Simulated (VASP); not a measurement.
# CaPd5 (P6/mmm) in VASP: single point with r2SCAN

Aim: the single point of CaPd5 with r2SCAN.

All numbers are computed with VASP 6.6.1; they aren't measurements. Logs are shortened: lines on timing, memory, paths and dates and some standing lists are left out, and cuts for length are marked.

### 1 The cell of the first run

It takes space group P6/mmm (No. 191, hexagonal). The conventional cell has a = 5.293 Å, b = 5.293 Å, c = 4.426 Å, α = 90.00°, β = 90.00°, γ = 120.00°. Within 4.0 Å of Ca (site symmetry 6/mmm) lie 18 Pd at 3.06 to 3.45 Å. Pd (site symmetry -6m2) has 9 Pd at 2.69 to 3.06 Å and 3 Ca at 3.06 Å within 3.5 Å. Pd (site symmetry mmm) has 8 Pd at 2.65 to 2.69 Å and 4 Ca at 3.45 Å within 3.5 Å.

### 2 Single point, r2SCAN

POSCAR reads:

```
CaPd5
1.0
    5.2928352609      0.0000000000      0.0000000000
   -2.6464176305      4.5837297940      0.0000000000
    0.0000000000      0.0000000000      4.4257122144
Ca Pd
1 5
Direct
    0.0000000000      0.0000000000      0.0000000000
    0.3333333333      0.6666666667      0.0000000000
    0.6666666667      0.3333333333      0.0000000000
    0.5000000000      0.0000000000      0.5000000000
    0.5000000000      0.5000000000      0.5000000000
    0.0000000000      0.5000000000      0.5000000000
```

INCAR.step1 reads:

```
SYSTEM = CaPd5
PREC = Accurate ; ENCUT = 520
ISMEAR = 0 ; SIGMA = 0.1
LREAL = .False. ; LASPH = .True.
NELM = 100 ; NBANDS = 39
GGA = PE ; ALGO = Normal
EDIFF = 1E-4 ; LWAVE = .True.
LCHARG = .False.
```

INCAR.step2 reads:

```
SYSTEM = CaPd5
PREC = Accurate ; ENCUT = 520
EDIFF = 1E-6 ; ISMEAR = 0
SIGMA = 0.1 ; LREAL = .False.
LASPH = .True. ; NELM = 100
ALGO = Normal ; ISIF = 2
LWAVE = .False. ; LCHARG = .False.
METAGGA = R2SCAN ; LMIXTAU = .True.
NBANDS = 39 ; ISTART = 1
```

KPOINTS reads:

```
Automatic mesh
0
Gamma
  9 9 8
  0 0 0
```

Potentials or basis: VASP PAW PBE potentials, release 64 (Ca_sv, Pd).

Started as:

```bash
$ cat potpaw_PBE.64/Ca_sv/POTCAR potpaw_PBE.64/Pd/POTCAR > POTCAR
$ cp INCAR.step1 INCAR
$ mpirun -np 1 vasp_std > vasp.out
$ cp INCAR.step2 INCAR
$ mpirun -np 1 vasp_std > vasp.out
```

OUTCAR:

```text
SYSTEM = CaPd5
   PREC = Accurate
   ENCUT = 520
   EDIFF = 1E-6
   ISMEAR = 0
   LREAL = .False.
   LASPH = .True.
   NELM = 100
   ISIF = 2
   METAGGA = R2SCAN
   ISTART = 1

 ion  position               nearest neighbor table
   1  0.000  0.000  0.000-   2 3.06   3 3.06   3 3.06   2 3.06   3 3.06   2 3.06
   2  0.333  0.667  0.000-   6 2.69   6 2.69   4 2.69   4 2.69   5 2.69   5 2.69   3 3.06   3 3.06
                             1 3.06   1 3.06   1 3.06   3 3.06
   3  0.667  0.333  0.000-   6 2.69   6 2.69   4 2.69   4 2.69   5 2.69   5 2.69   2 3.06   2 3.06
                             1 3.06   1 3.06   1 3.06   2 3.06
   4  0.500  0.000  0.500-   6 2.65   6 2.65   5 2.65   5 2.65   2 2.69   3 2.69   2 2.69   3 2.69

   5  0.500  0.500  0.500-   6 2.65   6 2.65   4 2.65   4 2.65   2 2.69   3 2.69   2 2.69   3 2.69

   6  0.000  0.500  0.500-   4 2.65   4 2.65   5 2.65   5 2.65   2 2.69   3 2.69   2 2.69   3 2.69

  LATTYP: Found a hexagonal cell.
 ALAT       =     5.2928352609
 C/A-ratio  =     0.8361704070

  Lattice vectors:

 A1 = (   5.2928352609,   0.0000000000,   0.0000000000)
 A2 = (  -2.6464176305,   4.5837297940,   0.0000000000)
 A3 = (   0.0000000000,   0.0000000000,   4.4257122144)

Analysis of symmetry for initial positions (statically):
=====================================================================
 Subroutine PRICEL returns:
 Original cell was already a primitive cell.

 Routine SETGRP: Setting up the symmetry group for a
 hexagonal supercell.

 Subroutine GETGRP returns: Found 24 space group operations
 (whereof 24 operations were pure point group operations)
 out of a pool of 24 trial point group operations.

The static configuration has the point symmetry D_6h.

Analysis of symmetry for dynamics (positions and initial velocities):
=====================================================================
 Subroutine PRICEL returns:
 Original cell was already a primitive cell.

 Routine SETGRP: Setting up the symmetry group for a
 hexagonal supercell.

 Subroutine GETGRP returns: Found 24 space group operations
 (whereof 24 operations were pure point group operations)
 out of a pool of 24 trial point group operations.

The dynamic configuration has the point symmetry D_6h.

 Subroutine INISYM returns: Found 24 space group operations
 (whereof 24 operations are pure point group operations),
 and found     1 'primitive' translations

----------------------------------------------------------------------------------------

                                     Primitive cell

  volume of cell :     107.3719

  direct lattice vectors                    reciprocal lattice vectors
     5.292835261  0.000000000  0.000000000     0.188934654  0.109081473  0.000000000
    -2.646417630  4.583729794  0.000000000     0.000000000  0.218162947  0.000000000
     0.000000000  0.000000000  4.425712214     0.000000000  0.000000000  0.225952333

  length of vectors
     5.292835261  5.292835261  4.425712214     0.218162947  0.218162947  0.225952333

  position of ions in fractional coordinates (direct lattice)
     0.000000000  0.000000000  0.000000000
     0.333333333  0.666666667  0.000000000
     0.666666667  0.333333333  0.000000000
     0.500000000  0.000000000  0.500000000
     0.500000000  0.500000000  0.500000000
     1.000000000  0.500000000  0.500000000

  ion indices of the primitive-cell ions
   primitive index   ion index
                 1           1
                 2           2
                 3           3
                 4           4
                 5           5
                 6           6

----------------------------------------------------------------------------------------

 KPOINTS: Automatic mesh

Automatic generation of k-mesh.
 Grid dimensions read from file:
 generate k-points for:    9    9    8

 Generating k-lattice:

  Cartesian coordinates                     Fractional coordinates (reciprocal lattice)
     0.020992739  0.012120164  0.000000000     0.111111111 -0.000000000  0.000000000
     0.000000000  0.024240327  0.000000000     0.000000000  0.111111111  0.000000000
     0.000000000  0.000000000  0.028244042     0.000000000  0.000000000  0.125000000

  Length of vectors
     0.024240327  0.024240327  0.028244042

  Shift w.r.t. Gamma in fractional coordinates (k-lattice)
     0.000000000  0.000000000  0.000000000

 Subroutine IBZKPT returns following result:
 ===========================================

 Found     60 irreducible k-points:

 Following reciprocal coordinates:
            Coordinates               Weight
  0.000000  0.000000  0.000000      1.000000
  0.111111 -0.000000  0.000000      6.000000
  0.222222 -0.000000  0.000000      6.000000
  0.333333 -0.000000  0.000000      6.000000
  0.444444 -0.000000  0.000000      6.000000
  0.111111  0.111111  0.000000      6.000000
[... 16 lines left out ...]
  0.333333  0.222222  0.125000     24.000000
  0.333333  0.333333  0.125000      4.000000
 [... further k-points ...]
   k-points           NKPTS =     60   k-points in BZ     NKDIM =     60   number of bands    NBANDS=     39
   number of dos      NEDOS =    301   number of ions     NIONS =      6
   total plane-waves  NPLWV =  57600
   dimension x,y,z NGX =    40 NGY =   40 NGZ =   36
   dimension x,y,z NGXF=    80 NGYF=   80 NGZF=   72
   ions per type =               1   5
   NGX,Y,Z   is equivalent  to a cutoff of  12.56, 12.56, 13.52 a.u.
   NGXF,Y,Z  is equivalent  to a cutoff of  25.13, 25.13, 27.05 a.u.
 SYSTEM =  CaPd5
   PREC   = accura    normal or accurate (medium, high low for compatibility)
   ISTART =      1    job   : 0-new  1-cont  2-samecut
   ICHARG =      0    charge: 1-file 2-atom 10-const
   ISPIN  =      1    spin polarized calculation?
   LNONCOLLINEAR =      F non collinear calculations
   LSORBIT =      F    spin-orbit coupling
   LASPH  =      T    aspherical Exc in radial PAW
   ENCUT  =  520.0 eV  38.22 Ry    6.18 a.u.   9.84  9.84  8.23*2*pi/ulx,y,z
   NELM   =    100;   NELMIN=  2; NELMDL=  0     # of ELM steps
   EDIFF  = 0.1E-05   stopping-criterion for ELM
   LREAL  =      F    real-space projection
   EDIFFG = 0.1E-04   stopping-criterion for IOM
   NSW    =      0    number of steps for IOM
   IBRION =     -1    ionic relax: 0-MD 1-quasi-New 2-CG
   NFREE  =      0    steps in history (QN), initial steepest desc. (CG)
   ISIF   =      2    stress and relaxation
   ISYM   =      2    0-nonsym 1-usesym 2-fastsym
   POTIM  = 0.5000    time-step for ionic-motion
   TEBEG  =    0.0;   TEEND  =   0.0 temperature during run
   PSTRESS=    0.0 pullay stress
   NELECT =      60.0000    total number of electrons
   NUPDOWN=      -1.0000    fix difference up-down
   EMIN   =  10.00;   EMAX   =-10.00  energy-range for DOS
   EFERMI =   0.00;   METHOD = LEGACY
   ISMEAR =     0;   SIGMA  =   0.10  broadening in eV -4-tet -1-fermi 0-gaus
   EFERMI_NEDOS =   21; number of points for ismear=-14 and -15
   IALGO  =     38    algorithm
   IMIX   =      4    mixing-type and parameters
     AMIX     =   0.40;   BMIX     =  1.00
     AMIX_MAG =   1.60;   BMIX_MAG =  1.00
  volume/ion in A,a.u.               =      17.90       120.76
  Fermi-wavevector in a.u.,A,eV,Ry     =   1.348430  2.548163 24.738975  1.818263
  Thomas-Fermi vector in A             =   2.476100
   LORBIT       =      0    0 simple, 1 ext, 2 COOP (PROOUT), +10 PAW based schemes
   METAGGA = R2SCAN    functional components
   LHFCALC =     F    Hartree Fock is set to
   AEXX    =    0.0000 exact exchange contribution
   IVDW    =     0    specifies the selected vdW correction
   LEPSILON=     F    determine dielectric tensor
   LRPA    =     F    only Hartree local field effects (RPA)
 non-spin polarized calculation
 Gauss-broadening in eV      SIGMA  =   0.10
  energy-cutoff  :      520.00
  volume of cell :      107.37
 maximum number of plane-waves:      2911
 NGX is ok and might be reduce to    40
   NGX = 19   NGY = 19   NGZ = 17

 number of electron      60.0000006 magnetization

 Free energy of the ion-electron system (eV)
  ---------------------------------------------------
  ext. energy  EPLUGINS =         0.00000000
  ---------------------------------------------------
  free energy    TOTEN  =      -124.07180528 eV

  energy without entropy =     -124.04278150  energy(sigma->0) =     -124.05729339

 E-fermi :   7.2140     XC(G=0): -12.4776

 val. band max:        7.2066529449   @ k =   0.1111   0.1111   0.3750
 cond. band min:       7.2157915048   @ k =   0.2222   0.2222   0.3750
 fundamental gap:      0.0091385598
 Fermi energy:         7.2139825800

 k-point     1 :       0.0000    0.0000    0.0000
  band No.  band energies     occupation
      1     -35.0698      2.00000
      2     -15.2281      2.00000
      3     -15.2001      2.00000
      4     -15.2001      2.00000
      5       0.3845      2.00000
      6       1.7434      2.00000
[... 31 lines left out ...]
     38      12.3877      0.00000
     39      12.3877      0.00000

 k-point     2 :       0.1111   -0.0000    0.0000
  band No.  band energies     occupation
      1     -35.0698      2.00000
      2     -15.2282      2.00000
      3     -15.2009      2.00000
      4     -15.2000      2.00000
      5       0.4814      2.00000
      6       1.8234      2.00000
[... 31 lines left out ...]
     38      12.3695      0.00000
     39      12.4973      0.00000

 k-point     3 :       0.2222   -0.0000    0.0000
  band No.  band energies     occupation
      1     -35.0697      2.00000
      2     -15.2285      2.00000
      3     -15.2028      2.00000
      4     -15.1999      2.00000
      5       0.7555      2.00000
      6       2.0498      2.00000
[... 31 lines left out ...]
     38      12.5096      0.00000
     39      12.8422      0.00000

 k-point     4 :       0.3333   -0.0000    0.0000
  band No.  band energies     occupation
      1     -35.0696      2.00000
      2     -15.2288      2.00000
      3     -15.2050      2.00000
      4     -15.1997      2.00000
      5       1.1472      2.00000
      6       2.3739      2.00000
[... 31 lines left out ...]
     38      13.2506      0.00000
     39      13.4402      0.00000
[... 754 lines left out ...]
     38      13.3575      0.00000
     39      13.3639      0.00000

 k-point    23 :       0.3333    0.2222    0.1250
  band No.  band energies     occupation
      1     -35.0694      2.00000
      2     -15.2318      2.00000
      3     -15.2045      2.00000
      4     -15.2012      2.00000
      5       1.8449      2.00000
      6       2.4205      2.00000
[... 31 lines left out ...]
     38      13.5410      0.00000
     39      13.8372      0.00000

 k-point    24 :       0.3333    0.3333    0.1250
  band No.  band energies     occupation
      1     -35.0694      2.00000
      2     -15.2319      2.00000
      3     -15.2030      2.00000
      4     -15.2029      2.00000
      5       2.1957      2.00000
      6       2.1957      2.00000
[... 31 lines left out ...]
     38      13.8709      0.00000
     39      13.8709      0.00000

 [... further k-points ...]
[... 5 lines left out ...]
  --------------------------------------------------------------------------------------
  -------------------------------------------------------------------------------------
  Total        0.3332028      0.3332028      0.3082921     -0.0000000     -0.0000000      0.0000000
  in kB        4.9719719      4.9719719      4.6002604     -0.0000000     -0.0000000      0.0000000
  external PRESSURE =       4.8480680 kB  Pullay stress =       0.0000000 kB

 VOLUME and BASIS-vectors are now :
 -----------------------------------------------------------------------------
  energy-cutoff  :      520.00
  volume of cell :      107.37
      direct lattice vectors                 reciprocal lattice vectors
     5.292835261  0.000000000  0.000000000     0.188934654  0.109081473  0.000000000
    -2.646417630  4.583729794  0.000000000     0.000000000  0.218162947  0.000000000
     0.000000000  0.000000000  4.425712214     0.000000000  0.000000000  0.225952333

 POSITION                                       TOTAL-FORCE (eV/Angst)
 -----------------------------------------------------------------------------------
      0.00000      0.00000      0.00000        -0.000000      0.000000      0.000000
     -0.00000      3.05582      0.00000         0.000000      0.000000      0.000000
      2.64642      1.52791      0.00000        -0.000000      0.000000      0.000000
      2.64642      0.00000      2.21286        -0.000000      0.000000      0.000000
      1.32321      2.29186      2.21286        -0.000000      0.000000      0.000000
     -1.32321      2.29186      2.21286        -0.000000      0.000000      0.000000
 -----------------------------------------------------------------------------------
    total drift:                               -0.000000     -0.000000     -0.000000

  FREE ENERGIE OF THE ION-ELECTRON SYSTEM (eV)
  ---------------------------------------------------
  free  energy   TOTEN  =      -124.0718052785 eV

  energy  without entropy=     -124.0427815001  energy(sigma->0) =     -124.05729339
```

It took 15 min on 1 thread of Intel Xeon Platinum 8259CL at 2.50GHz (Skylake/Cascade Lake), shared host; peak memory 0.38 GiB.

What came out:

```
Free energy            : -124.0718 eV
Pressure               : 0.5 GPa
Band gap on the k mesh : zero (bands 30 and 31 overlap by 0.95 eV)
```

Caveat: the PAW data sets were made with another functional, which shifts forces and pressure a little.
